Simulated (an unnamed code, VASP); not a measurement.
## Cross-check of AlRu between VASP and the unnamed code

One calculation is typed for both programs; each brings its own data sets. How far apart do they land? The cell is taken from a series of runs on this material, whose earlier steps may have relaxed, scaled, displaced or heated it; both programs get it as it stands.

Method: plane waves, with VASP 6.6.1 beside it; LDA, in the unnamed code.

**1. Starting point**

The structure is orthorhombic, space group Cmmm (No. 65). The conventional cell has a = 4.167 Å, b = 4.261 Å, c = 2.930 Å, α = 90.00°, β = 90.00°, γ = 90.00°. Nearest to Al lie 8 Ru at 2.55 to 2.59 Å. Nearest to Ru lie 8 Al at 2.55 to 2.59 Å. Farther neighbours are not listed.

**2. VASP: zone-centre phonons, LDA**

Second derivatives magnify differences that forces hide, and they need a tight electronic threshold.

Lines of VASP's logs that name or quote its potential files are left out.

INCAR

```
SYSTEM = AlRu
PREC = Accurate
ENCUT = 500
EDIFF = 1E-08
NELM = 120
ISMEAR = 1
SIGMA = 0.2
LREAL = .FALSE.
ALGO = Normal
GGA = CA
NBANDS = 14
LASPH = .TRUE.
LORBIT = 11
LWAVE = .FALSE.
LCHARG = .FALSE.
ISIF = 2
IBRION = 8
GGA_COMPAT = .FALSE.
KPAR = 2
```

POSCAR

```
AlRu
1.0
    2.9794710900      0.0332400397      0.0000000000
    0.0332400397      2.9794710900      0.0000000000
    0.0000000000      0.0000000000      2.9304493027
Al Ru
1 1
Direct
    0.0000000000      0.0000000000      0.0000000000
    0.5000000000      0.5000000000      0.5000000000
```

KPOINTS

```
Automatic mesh
0
Gamma
16 16 16
0 0 0
```

The projector-augmented-wave data sets are Al and Ru_pv (LDA family, release 64).

Launch:

```console
$ mpirun -np 2 vasp_std
```

Numbers of over 12 decimals in the logs are rounded to 6 here.

What it wrote:

```text
[banner, memory and clock lines left out]
running    2 mpi-ranks, on    1 nodes
 distrk:  each k-point on    1 cores,    2 groups
 distr:  one band on    1 cores,    1 groups

 POSCAR found type information on POSCAR AlRu
 POSCAR found :  2 types and       2 ions
 LDA part: xc-table for (Slater(with rela. corr.)+CA(PZ))
 , standard interpolation
 POSCAR, INCAR and KPOINTS ok, starting setup
 FFT: planning ... GRIDC
 FFT: planning ... GRID_SOFT
 FFT: planning ... GRID
 WAVECAR not read
 entering main loop
       N       E                     dE             d eps       ncg     rms          rms(c)
DAV:   1     0.111514318725E+03    0.11151E+03   -0.93019E+03 18986   0.110E+03
DAV:   2    -0.149684640483E+02   -0.12648E+03   -0.12076E+03 20292   0.316E+02
DAV:   3    -0.168545588080E+02   -0.18861E+01   -0.18741E+01 22542   0.409E+01
DAV:   4    -0.168690357419E+02   -0.14477E-01   -0.14474E-01 23354   0.360E+00
DAV:   5    -0.168692606287E+02   -0.22489E-03   -0.22483E-03 23692   0.379E-01    0.131E+01
DAV:   6    -0.162655821018E+02    0.60368E+00   -0.25776E+00 19338   0.185E+01    0.244E+00
DAV:   7    -0.161922039884E+02    0.73378E-01   -0.21115E-01 19404   0.544E+00    0.226E+00
DAV:   8    -0.161719649051E+02    0.20239E-01   -0.22105E-02 23046   0.115E+00    0.203E-01
DAV:   9    -0.161718012745E+02    0.16363E-03   -0.74080E-04 23156   0.162E-01    0.131E-01
DAV:  10    -0.161717823009E+02    0.18974E-04   -0.40138E-05 22442   0.755E-02    0.135E-02
DAV:  11    -0.161717812250E+02    0.10759E-05   -0.42967E-06 23794   0.254E-02    0.695E-03
DAV:  12    -0.161717811453E+02    0.79685E-07   -0.11468E-07 22862   0.359E-03    0.829E-04
DAV:  13    -0.161717811435E+02    0.18254E-08   -0.48424E-09 17448   0.846E-04
   1 F= -.16171781E+02 E0= -.16171334E+02  d E =-.134177E-02
 Linear response reoptimize wavefunctions to high precision
DAV:   1    -0.161717811435E+02   -0.52296E-11   -0.48902E-10 17898   0.223E-04
 Linear response DOF=           4
 Linear response progress:
  Degree of freedom:   1/  4
       N       E                     dE             d eps       ncg     rms          rms(c)
RMM:   1    -0.677660366157E-02   -0.67766E-02    0.46661E-03 60523   0.115E+00
RMM:   2    -0.625810404731E-02    0.51850E-03   -0.42446E-04 48949   0.151E-01    0.637E-02
RMM:   3    -0.618687522950E-02    0.71229E-04   -0.19368E-04 48099   0.845E-02    0.297E-02
RMM:   4    -0.625154931802E-02   -0.64674E-04   -0.96311E-05 51412   0.560E-02    0.727E-03
RMM:   5    -0.625348054284E-02   -0.19312E-05   -0.28909E-06 49527   0.158E-02    0.198E-03
RMM:   6    -0.625733263773E-02   -0.38521E-05   -0.30414E-07 56062   0.441E-03    0.777E-04
RMM:   7    -0.625563908307E-02    0.16936E-05   -0.32280E-08 53527   0.130E-03    0.111E-04
RMM:   8    -0.625577184711E-02   -0.13276E-06   -0.54405E-09 56174   0.335E-04    0.833E-05
RMM:   9    -0.625585023378E-02   -0.78387E-07   -0.22465E-09 60065   0.991E-05    0.208E-05
RMM:  10    -0.625585871837E-02   -0.84846E-08   -0.21333E-09 58838   0.424E-05    0.409E-06
 first order change of Fermi-energy   0.14868E-03
 force on displaced ion       1 direction 1 :  -8.190   0.815   0.000
 Linear response progress:
  Degree of freedom:   2/  4
       N       E                     dE             d eps       ncg     rms          rms(c)
RMM:   1    -0.644095971164E-02   -0.64410E-02    0.32348E-03 34011   0.109E+00
RMM:   2    -0.594777837496E-02    0.49318E-03   -0.37708E-04 27312   0.143E-01    0.608E-02
RMM:   3    -0.589091396150E-02    0.56864E-04   -0.16105E-04 26985   0.779E-02    0.290E-02
RMM:   4    -0.595337646189E-02   -0.62463E-04   -0.84452E-05 28767   0.529E-02    0.694E-03
RMM:   5    -0.595596967909E-02   -0.25932E-05   -0.23809E-06 27762   0.145E-02    0.179E-03
RMM:   6    -0.595889895160E-02   -0.29293E-05   -0.20338E-07 31645   0.381E-03    0.695E-04
RMM:   7    -0.595753489844E-02    0.13641E-05   -0.20656E-08 29678   0.112E-03    0.997E-05
RMM:   8    -0.595764649666E-02   -0.11160E-06   -0.35304E-09 31369   0.295E-04    0.723E-05
RMM:   9    -0.595773611960E-02   -0.89623E-07   -0.13015E-09 33286   0.886E-05    0.166E-05
RMM:  10    -0.595773743781E-02   -0.13182E-08   -0.36780E-10 32756   0.359E-05    0.273E-06
 first order change of Fermi-energy  -0.21447E-03
 force on displaced ion       1 direction 3 :  -0.000   0.000  -8.008
 Linear response progress:
  Degree of freedom:   3/  4
       N       E                     dE             d eps       ncg     rms          rms(c)
RMM:   1    -0.532226751823E+00   -0.53223E+00    0.42021E+00 33938   0.644E+01
RMM:   2    -0.642428826500E+00   -0.11020E+00   -0.12113E-01 48416   0.310E+00    0.159E-01
RMM:   3    -0.642671119406E+00   -0.24229E-03   -0.21449E-03 56848   0.362E-01    0.897E-02
RMM:   4    -0.642240145203E+00    0.43097E-03   -0.22386E-04 57715   0.138E-01    0.205E-02
RMM:   5    -0.642168275240E+00    0.71870E-04   -0.17926E-05 61716   0.354E-02    0.103E-02
RMM:   6    -0.642111384818E+00    0.56890E-04   -0.19278E-06 62453   0.107E-02    0.712E-04
RMM:   7    -0.642113268265E+00   -0.18834E-05   -0.40625E-07 65702   0.248E-03    0.380E-04
RMM:   8    -0.642115869321E+00   -0.26011E-05   -0.22487E-07 65949   0.943E-04    0.117E-04
RMM:   9    -0.642117215075E+00   -0.13458E-05   -0.15358E-07 67119   0.516E-04    0.379E-05
RMM:  10    -0.642117785880E+00   -0.57080E-06   -0.10362E-07 70441   0.330E-04    0.957E-06
RMM:  11    -0.642117821119E+00   -0.35240E-07   -0.87719E-08 71980   0.228E-04    0.513E-06
RMM:  12    -0.642117779689E+00    0.41430E-07   -0.69634E-08 74107   0.189E-04    0.144E-06
RMM:  13    -0.642117747116E+00    0.32572E-07   -0.62690E-08 76701   0.164E-04    0.113E-06
RMM:  14    -0.642117744495E+00    0.26216E-08   -0.47034E-08 77766   0.150E-04    0.591E-07
 first order change of Fermi-energy  -0.43211E-03
 force on displaced ion       2 direction 1 :  -8.187   0.817   0.000
 Linear response progress:
  Degree of freedom:   4/  4
       N       E                     dE             d eps       ncg     rms          rms(c)
RMM:   1    -0.530510456887E+00   -0.53051E+00    0.41282E+00 19273   0.641E+01
RMM:   2    -0.639101477443E+00   -0.10859E+00   -0.11887E-01 27340   0.304E+00    0.154E-01
RMM:   3    -0.639276277730E+00   -0.17480E-03   -0.21305E-03 31847   0.356E-01    0.868E-02
RMM:   4    -0.638791432703E+00    0.48485E-03   -0.21369E-04 32146   0.135E-01    0.205E-02
RMM:   5    -0.638720745319E+00    0.70687E-04   -0.16595E-05 34027   0.339E-02    0.942E-03
RMM:   6    -0.638674244514E+00    0.46501E-04   -0.18116E-06 34903   0.999E-03    0.861E-04
RMM:   7    -0.638675663459E+00   -0.14189E-05   -0.37245E-07 35880   0.232E-03    0.398E-04
RMM:   8    -0.638677663875E+00   -0.20004E-05   -0.11207E-07 37198   0.897E-04    0.157E-04
RMM:   9    -0.638678391956E+00   -0.72808E-06   -0.42787E-08 36502   0.502E-04    0.674E-05
RMM:  10    -0.638679638122E+00   -0.12462E-05   -0.29653E-08 38305   0.330E-04    0.764E-06
RMM:  11    -0.638679543855E+00    0.94267E-07   -0.26125E-08 41300   0.211E-04    0.369E-06
RMM:  12    -0.638679474984E+00    0.68871E-07   -0.39577E-08 40689   0.174E-04    0.127E-06
RMM:  13    -0.638679447322E+00    0.27662E-07   -0.33724E-08 41016   0.154E-04    0.913E-07
RMM:  14    -0.638679451820E+00   -0.44978E-08   -0.41422E-08 40844   0.142E-04    0.551E-07
 first order change of Fermi-energy   0.21562E-02
 force on displaced ion       2 direction 3 :  -0.000   0.000  -8.018
 Linear response finished
```

Hardware: 2 MPI ranks of Intel Xeon Platinum 8559C (Emerald Rapids), shared host.

Parts of OUTCAR (step 2):

```text
ion  position               nearest neighbor table
   1  0.000  0.000  0.000-   2 2.55   2 2.55   2 2.55   2 2.55   2 2.59   2 2.59   2 2.59   2 2.59

  LATTYP: Found a base centered orthorhombic cell.
 ALAT       =     4.1665999092
 B/A-ratio  =     1.0225644487
 C/A-ratio  =     0.7033191011

 Subroutine GETGRP returns: Found  8 space group operations
 (whereof  8 operations were pure point group operations)

The static configuration has the point symmetry D_2h.

 Found    657 irreducible k-points:

   k-points           NKPTS =    657   k-points in BZ     NKDIM =    657   number of bands    NBANDS=     14

   dimension x,y,z NGX =    24 NGY =   24 NGZ =   24
   dimension x,y,z NGXF=    48 NGYF=   48 NGZF=   48

   ENCUT  =  500.0 eV  36.75 Ry    6.06 a.u.   5.43  5.43  5.34*2*pi/ulx,y,z

   NELECT =      17.0000    total number of electrons

 k-points in reciprocal lattice and weights: Automatic mesh
   0.00000000  0.00000000  0.00000000       0.000
   0.06250000  0.00000000  0.00000000       0.001
   0.12500000  0.00000000  0.00000000       0.001
   0.18750000  0.00000000  0.00000000       0.001
   0.25000000  0.00000000  0.00000000       0.001
   0.31250000 -0.00000000  0.00000000       0.001
   0.37500000  0.00000000  0.00000000       0.001
   0.43750000  0.00000000  0.00000000       0.001
   0.50000000  0.00000000  0.00000000       0.000
[...]
-0.43750000  0.43750000  0.50000000       0.000
   0.50000000  0.50000000  0.50000000       0.000

 average (electrostatic) potential at core
       1 -66.3688       2 -68.0336

  Total       -0.3958036     -0.3958036      0.0976305     -0.4941502      0.0000000      0.0000000
  in kB      -24.3798949    -24.3798949      6.0136426    -30.4376445      0.0000000      0.0000000
  external PRESSURE =     -14.2487157 kB  Pullay stress =       0.0000000 kB

  energy-cutoff  :      500.00
  volume of cell :       26.01
      direct lattice vectors                 reciprocal lattice vectors
     2.979471090  0.033240040  0.000000000     0.335671819 -0.003744874  0.000000000
     0.033240040  2.979471090  0.000000000    -0.003744874  0.335671819  0.000000000
     0.000000000  0.000000000  2.930449303     0.000000000  0.000000000  0.341244600

 POSITION                                       TOTAL-FORCE (eV/Angst)
 -----------------------------------------------------------------------------------
      0.00000      0.00000      0.00000         0.000000      0.000000      0.000000
      1.50636      1.50636      1.46522        -0.000000      0.000000      0.000000
 -----------------------------------------------------------------------------------
    total drift:                                0.000000     -0.000000     -0.000000

 Eigenvectors and eigenvalues of the dynamical matrix
 ----------------------------------------------------

   1 f  =   10.165697 THz    63.872958 2PiTHz  339.091150 cm-1    42.041926 meV
             X         Y         Z           dx          dy          dz
      0.000000  0.000000  0.000000    -0.628216    0.628216    0.000000
      1.506356  1.506356  1.465225     0.324568   -0.324568   -0.000000

   2 f  =    9.587949 THz    60.242860 2PiTHz  319.819549 cm-1    39.652553 meV
             X         Y         Z           dx          dy          dz
      0.000000  0.000000  0.000000     0.000000   -0.000000    0.888302
      1.506356  1.506356  1.465225    -0.000000    0.000000   -0.459260

   3 f  =    9.199406 THz    57.801572 2PiTHz  306.859150 cm-1    38.045669 meV
             X         Y         Z           dx          dy          dz
      0.000000  0.000000  0.000000    -0.628264   -0.628264   -0.000000
      1.506356  1.506356  1.465225     0.324476    0.324476    0.000000

   4 f/i=    0.000196 THz     0.001231 2PiTHz    0.006536 cm-1     0.000810 meV
             X         Y         Z           dx          dy          dz
      0.000000  0.000000  0.000000     0.324568   -0.324568   -0.000000
      1.506356  1.506356  1.465225     0.628216   -0.628216   -0.000000

   5 f/i=    0.001529 THz     0.009609 2PiTHz    0.051011 cm-1     0.006325 meV
             X         Y         Z           dx          dy          dz
      0.000000  0.000000  0.000000    -0.324476   -0.324476   -0.000000
      1.506356  1.506356  1.465225    -0.628264   -0.628264   -0.000000

   6 f/i=    0.002526 THz     0.015869 2PiTHz    0.084246 cm-1     0.010445 meV
             X         Y         Z           dx          dy          dz
      0.000000  0.000000  0.000000    -0.000000   -0.000000    0.459260
      1.506356  1.506356  1.465225    -0.000000   -0.000000    0.888302

 ELASTIC MODULI CONTR FROM IONIC RELAXATION (kBar)
 Direction    XX          YY          ZZ          XY          YZ          ZX
 --------------------------------------------------------------------------------
 XX           0.0000      0.0000      0.0000      0.0000      0.0000      0.0000
 YY           0.0000      0.0000      0.0000      0.0000      0.0000      0.0000
 ZZ           0.0000      0.0000      0.0000      0.0000      0.0000      0.0000
 XY           0.0000      0.0000      0.0000      0.0000      0.0000      0.0000
 YZ           0.0000      0.0000      0.0000      0.0000      0.0000      0.0000
 ZX           0.0000      0.0000      0.0000      0.0000      0.0000      0.0000
 --------------------------------------------------------------------------------
```

(Part 1 of 2 ends here.)

[Lines on the potential files, build, host, timing and source positions are cut from VASP's logs without a mark.]

[Logs are printed without paths, hosts, clocks, repeated set-up lines and the standing remarks that a program may print on its own settings, such as how far it seeks lower states.]

[Hosts, paths, dates, database ids (printed as entryN), source tags and the programs' standing remarks are cut or masked in the printed files.]

[VASP runs that did not converge can be left out without a line of their own.]
